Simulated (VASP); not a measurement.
# ZnIr (P-6m2) in VASP: single point with PBEsol

Aim: the single point of ZnIr with PBEsol.

All numbers are computed with VASP 6.6.1; they aren't measurements. Logs are shortened: lines on timing, memory, paths and dates and some standing lists are left out, and cuts for length are marked.

**1. The cell of the first run**

It takes space group P-6m2 (No. 187, hexagonal). Conventional cell: a = 2.342 Å, b = 2.342 Å, c = 3.514 Å, α = 90.00°, β = 90.00°, γ = 120.00°. Zn (site symmetry -6m2) has 6 Ir at 2.22 Å and 6 Zn at 2.34 Å within 2.9 Å. Within 2.9 Å of Ir (site symmetry -6m2) lie 6 Zn at 2.22 Å and 6 Ir at 2.34 Å.

**2. Single point, PBEsol**

The input, INCAR:

```
PREC = Accurate ; ENCUT = 560
EDIFF = 1E-6 ; ISMEAR = -1
SIGMA = 0.05 ; LREAL = F
LASPH = T ; NELM = 120
ALGO = Normal ; ISIF = 2
LWAVE = F ; LCHARG = T
GGA = PS ; LELF = T
LVHAR = T ; NBANDS = 22
GGA_COMPAT = F
```

The input, KPOINTS:

```
Automatic mesh
0
Gamma
  15 15 9
```

The input, POSCAR:

```
ZnIr
1.0
    2.3415185477      0.0000000000      0.0000000000
   -1.1707592738      2.0278145457      0.0000000000
    0.0000000000      0.0000000000      3.5144724610
Zn Ir
1 1
Direct
    0.6666666667      0.3333333333      0.5000000000
    0.0000000000      0.0000000000      0.0000000000
```

Potentials or basis: VASP PAW PBE potentials, release 64 (Zn, Ir_sv_GW).

On the command line:

```
$ cat potpaw_PBE.64/Zn/POTCAR potpaw_PBE.64/Ir_sv_GW/POTCAR > POTCAR
$ mpirun -np 1 vasp_std > vasp.out
```

OUTCAR:

```text
PREC = Accurate
   ENCUT = 560
   EDIFF = 1E-6
   ISMEAR = -1
   LREAL = F
   LASPH = T
   NELM = 120
   ISIF = 2
   GGA = PS

 ion  position               nearest neighbor table
   1  0.667  0.333  0.500-   2 2.22   2 2.22   2 2.22   2 2.22   2 2.22   2 2.22
   2  0.000  0.000  0.000-   1 2.22   1 2.22   1 2.22   1 2.22   1 2.22   1 2.22

  LATTYP: Found a hexagonal cell.
 ALAT       =     2.3415185477
 C/A-ratio  =     1.5009372719

  Lattice vectors:

 A1 = (   2.3415185477,   0.0000000000,   0.0000000000)
 A2 = (  -1.1707592738,   2.0278145457,   0.0000000000)
 A3 = (   0.0000000000,   0.0000000000,   3.5144724610)

Analysis of symmetry for initial positions (statically):
=====================================================================
 Subroutine PRICEL returns:
 Original cell was already a primitive cell.

 Routine SETGRP: Setting up the symmetry group for a
 hexagonal supercell.

 Subroutine GETGRP returns: Found 12 space group operations
 (whereof 12 operations were pure point group operations)
 out of a pool of 24 trial point group operations.

The static configuration has the point symmetry D_3h.

Analysis of symmetry for dynamics (positions and initial velocities):
=====================================================================
 Subroutine PRICEL returns:
 Original cell was already a primitive cell.

 Routine SETGRP: Setting up the symmetry group for a
 hexagonal supercell.

 Subroutine GETGRP returns: Found 12 space group operations
 (whereof 12 operations were pure point group operations)
 out of a pool of 24 trial point group operations.

The dynamic configuration has the point symmetry D_3h.

 Subroutine INISYM returns: Found 12 space group operations
 (whereof 12 operations are pure point group operations),
 and found     1 'primitive' translations

----------------------------------------------------------------------------------------

                                     Primitive cell

  volume of cell :      16.6873

  direct lattice vectors                    reciprocal lattice vectors
     2.341518548  0.000000000  0.000000000     0.427073277  0.246570872  0.000000000
    -1.170759274  2.027814546  0.000000000     0.000000000  0.493141743  0.000000000
     0.000000000  0.000000000  3.514472461     0.000000000  0.000000000  0.284537725

  length of vectors
     2.341518548  2.341518548  3.514472461     0.493141743  0.493141743  0.284537725

  position of ions in fractional coordinates (direct lattice)
     0.666666667  0.333333333  0.500000000
     0.000000000  0.000000000  0.000000000

  ion indices of the primitive-cell ions
   primitive index   ion index
                 1           1
                 2           2

----------------------------------------------------------------------------------------

 KPOINTS: Automatic mesh

Automatic generation of k-mesh.
 Grid dimensions read from file:
 generate k-points for:   15   15    9

 Generating k-lattice:

  Cartesian coordinates                     Fractional coordinates (reciprocal lattice)
     0.028471552  0.016438058  0.000000000     0.066666667 -0.000000000  0.000000000
     0.000000000  0.032876116  0.000000000     0.000000000  0.066666667  0.000000000
     0.000000000  0.000000000  0.031615303     0.000000000  0.000000000  0.111111111

  Length of vectors
     0.032876116  0.032876116  0.031615303

  Shift w.r.t. Gamma in fractional coordinates (k-lattice)
     0.000000000  0.000000000  0.000000000

 Subroutine IBZKPT returns following result:
 ===========================================

 Found    135 irreducible k-points:

 Following reciprocal coordinates:
            Coordinates               Weight
  0.000000  0.000000  0.000000      1.000000
  0.066667  0.000000  0.000000      6.000000
  0.133333  0.000000  0.000000      6.000000
  0.200000  0.000000  0.000000      6.000000
  0.266667  0.000000  0.000000      6.000000
  0.333333  0.000000  0.000000      6.000000
[... 16 lines left out ...]
  0.333333  0.200000  0.000000     12.000000
  0.400000  0.200000  0.000000      6.000000
 [... further k-points ...]
   k-points           NKPTS =    135   k-points in BZ     NKDIM =    135   number of bands    NBANDS=     22
   number of dos      NEDOS =    301   number of ions     NIONS =      2
   total plane-waves  NPLWV =   9072
   dimension x,y,z NGX =    18 NGY =   18 NGZ =   28
   dimension x,y,z NGXF=    36 NGYF=   36 NGZF=   56
   ions per type =               1   1
   NGX,Y,Z   is equivalent  to a cutoff of  12.78, 12.78, 13.24 a.u.
   NGXF,Y,Z  is equivalent  to a cutoff of  25.56, 25.56, 26.49 a.u.
 SYSTEM =  unknown system
   PREC   = accura    normal or accurate (medium, high low for compatibility)
   ISTART =      0    job   : 0-new  1-cont  2-samecut
   ICHARG =      2    charge: 1-file 2-atom 10-const
   ISPIN  =      1    spin polarized calculation?
   LNONCOLLINEAR =      F non collinear calculations
   LSORBIT =      F    spin-orbit coupling
   LASPH  =      T    aspherical Exc in radial PAW
   ENCUT  =  560.0 eV  41.16 Ry    6.42 a.u.   4.52  4.52  6.78*2*pi/ulx,y,z
   NELM   =    120;   NELMIN=  2; NELMDL= -5     # of ELM steps
   EDIFF  = 0.1E-05   stopping-criterion for ELM
   LREAL  =      F    real-space projection
   EDIFFG = 0.1E-04   stopping-criterion for IOM
   NSW    =      0    number of steps for IOM
   IBRION =     -1    ionic relax: 0-MD 1-quasi-New 2-CG
   NFREE  =      0    steps in history (QN), initial steepest desc. (CG)
   ISIF   =      2    stress and relaxation
   ISYM   =      2    0-nonsym 1-usesym 2-fastsym
   POTIM  = 0.5000    time-step for ionic-motion
   TEBEG  =    0.0;   TEEND  =   0.0 temperature during run
   PSTRESS=    0.0 pullay stress
   NELECT =      29.0000    total number of electrons
   NUPDOWN=      -1.0000    fix difference up-down
   EMIN   =  10.00;   EMAX   =-10.00  energy-range for DOS
   EFERMI =   0.00;   METHOD = LEGACY
   ISMEAR =    -1;   SIGMA  =   0.05  broadening in eV -4-tet -1-fermi 0-gaus
   EFERMI_NEDOS =   21; number of points for ismear=-14 and -15
   IALGO  =     38    algorithm
   IMIX   =      4    mixing-type and parameters
     AMIX     =   0.40;   BMIX     =  1.00
     AMIX_MAG =   1.60;   BMIX_MAG =  1.00
  volume/ion in A,a.u.               =       8.34        56.31
  Fermi-wavevector in a.u.,A,eV,Ry     =   1.968244  3.719441 52.708734  3.873983
  Thomas-Fermi vector in A             =   2.991530
   LORBIT       =      0    0 simple, 1 ext, 2 COOP (PROOUT), +10 PAW based schemes
   GGA     = PS    functional components
   LHFCALC =     F    Hartree Fock is set to
   AEXX    =    0.0000 exact exchange contribution
   IVDW    =     0    specifies the selected vdW correction
   LEPSILON=     F    determine dielectric tensor
   LRPA    =     F    only Hartree local field effects (RPA)
 non-spin polarized calculation
  energy-cutoff  :      560.00
  volume of cell :       16.69
 maximum number of plane-waves:       518
 NGX is ok and might be reduce to    18
   NGX =  9   NGY =  9   NGZ = 13

 number of electron      28.9999994 magnetization

 Free energy of the ion-electron system (eV)
  ---------------------------------------------------
  ext. energy  EPLUGINS =         0.00000000
  ---------------------------------------------------
  free energy    TOTEN  =        -4.07565997 eV

  energy without entropy =       -4.06824614  energy(sigma->0) =       -4.07195305

 E-fermi :  16.4557     XC(G=0): -16.8932

 val. band max:       16.4416023475   @ k =   0.2667   0.0667   0.2222
 cond. band min:      16.4626090636   @ k =   0.2000   0.1333   0.2222
 fundamental gap:      0.0210067162
 Fermi energy:        16.4557008147

 k-point     1 :       0.0000    0.0000    0.0000
  band No.  band energies     occupation
      1     -77.0193      2.00000
      2     -34.1222      2.00000
      3     -32.9009      2.00000
      4     -32.9009      2.00000
      5       0.2465      2.00000
      6       3.5749      2.00000
[... 14 lines left out ...]
     21      39.4793      0.00000
     22      40.2806      0.00000

 k-point     2 :       0.0667    0.0000    0.0000
  band No.  band energies     occupation
      1     -77.0060      2.00000
      2     -34.1050      2.00000
      3     -33.0286      2.00000
      4     -32.9291      2.00000
      5       0.4719      2.00000
      6       3.7440      2.00000
[... 14 lines left out ...]
     21      38.4624      0.00000
     22      39.9387      0.00000

 k-point     3 :       0.1333    0.0000    0.0000
  band No.  band energies     occupation
      1     -76.9676      2.00000
      2     -34.0537      2.00000
      3     -33.3827      2.00000
      4     -33.0077      2.00000
      5       1.1023      2.00000
      6       4.1657      2.00000
[... 14 lines left out ...]
     21      37.3099      0.00000
     22      39.5323      0.00000

 k-point     4 :       0.2000    0.0000    0.0000
  band No.  band energies     occupation
      1     -76.9103      2.00000
      2     -33.9781      2.00000
      3     -33.8849      2.00000
      4     -33.1222      2.00000
      5       2.0171      2.00000
      6       4.5556      2.00000
[... 14 lines left out ...]
     21      35.4740      0.00000
     22      40.5300      0.00000

 k-point     5 :       0.2667    0.0000    0.0000
  band No.  band energies     occupation
      1     -76.8442      2.00000
      2     -34.4384      2.00000
      3     -33.8900      2.00000
      4     -33.2514      2.00000
      5       3.0248      2.00000
      6       4.5669      2.00000
[... 417 lines left out ...]
 k-point    22 :       0.2667    0.2000    0.0000
  band No.  band energies     occupation
      1     -76.7170      2.00000
      2     -35.0648      2.00000
      3     -33.9114      2.00000
      4     -33.7205      2.00000
      5       4.8016      2.00000
      6       4.8344      2.00000
[... 14 lines left out ...]
     21      36.9440      0.00000
     22      39.6246      0.00000

 k-point    23 :       0.3333    0.2000    0.0000
  band No.  band energies     occupation
      1     -76.6846      2.00000
      2     -35.2128      2.00000
      3     -34.0802      2.00000
      4     -33.6770      2.00000
      5       4.5313      2.00000
      6       4.7923      2.00000
[... 14 lines left out ...]
     21      35.3700      0.00000
     22      37.9424      0.00000

 k-point    24 :       0.4000    0.2000    0.0000
  band No.  band energies     occupation
      1     -76.6735      2.00000
      2     -35.2635      2.00000
      3     -34.1417      2.00000
      4     -33.6618      2.00000
      5       4.4250      2.00000
      6       4.7506      2.00000
[... 14 lines left out ...]
     21      35.8944      0.00000
     22      36.3965      0.00000

 [... further k-points ...]
[... 5 lines left out ...]
  --------------------------------------------------------------------------------------
  -------------------------------------------------------------------------------------
  Total       40.8924605     40.8924605     41.4032151      0.0000000      0.0000000     -0.0000000
  in kB     3926.1586479   3926.1586477   3975.1971119      0.0000001      0.0000000     -0.0000000
  external PRESSURE =    3942.5048025 kB  Pullay stress =       0.0000000 kB

 VOLUME and BASIS-vectors are now :
 -----------------------------------------------------------------------------
  energy-cutoff  :      560.00
  volume of cell :       16.69
      direct lattice vectors                 reciprocal lattice vectors
     2.341518548  0.000000000  0.000000000     0.427073277  0.246570872  0.000000000
    -1.170759274  2.027814546  0.000000000     0.000000000  0.493141743  0.000000000
     0.000000000  0.000000000  3.514472461     0.000000000  0.000000000  0.284537725

 POSITION                                       TOTAL-FORCE (eV/Angst)
 -----------------------------------------------------------------------------------
      1.17076      0.67594      1.75724        -0.000000      0.000000      0.000000
      0.00000      0.00000      0.00000         0.000000      0.000000      0.000000
 -----------------------------------------------------------------------------------
    total drift:                                0.000000     -0.000000      0.000000

  FREE ENERGIE OF THE ION-ELECTRON SYSTEM (eV)
  ---------------------------------------------------
  free  energy   TOTEN  =        -4.0756599655 eV

  energy  without entropy=       -4.0682461424  energy(sigma->0) =       -4.07195305
```

Wall time 76 s (1 thread of Intel Xeon Platinum 8259CL at 2.50GHz (Skylake/Cascade Lake), shared host); peak memory 0.18 GiB.

Results:

- Free energy: -4.0757 eV
- Pressure: 394.3 GPa
- Band gap on the k mesh: zero (an odd number of electrons rules out a gap without spin polarisation)

Stress tensor (GPa, compression positive):
```
392.62   0.00   0.00
  0.00 392.62   0.00
  0.00   0.00 397.52
```

Levels at points of the mesh, in eV from the Fermi level:
```csv
k point,band 10,band 11,band 12,band 13,band 14,band 15,band 16,band 17,band 18,band 19
"(0.00, 0.00, 0.00)",-9.28,-8.17,-5.60,-5.60,-1.78,-0.03,-0.03,10.42,13.69,21.83
```

Caveat: the cell stands under pressure; the PAW data sets were made with another functional, which shifts forces and pressure a little; spin-orbit coupling is left out, which moves the levels of the heavy elements.

The gap in the log of VASP goes by the Fermi energy; the results here count the filled bands.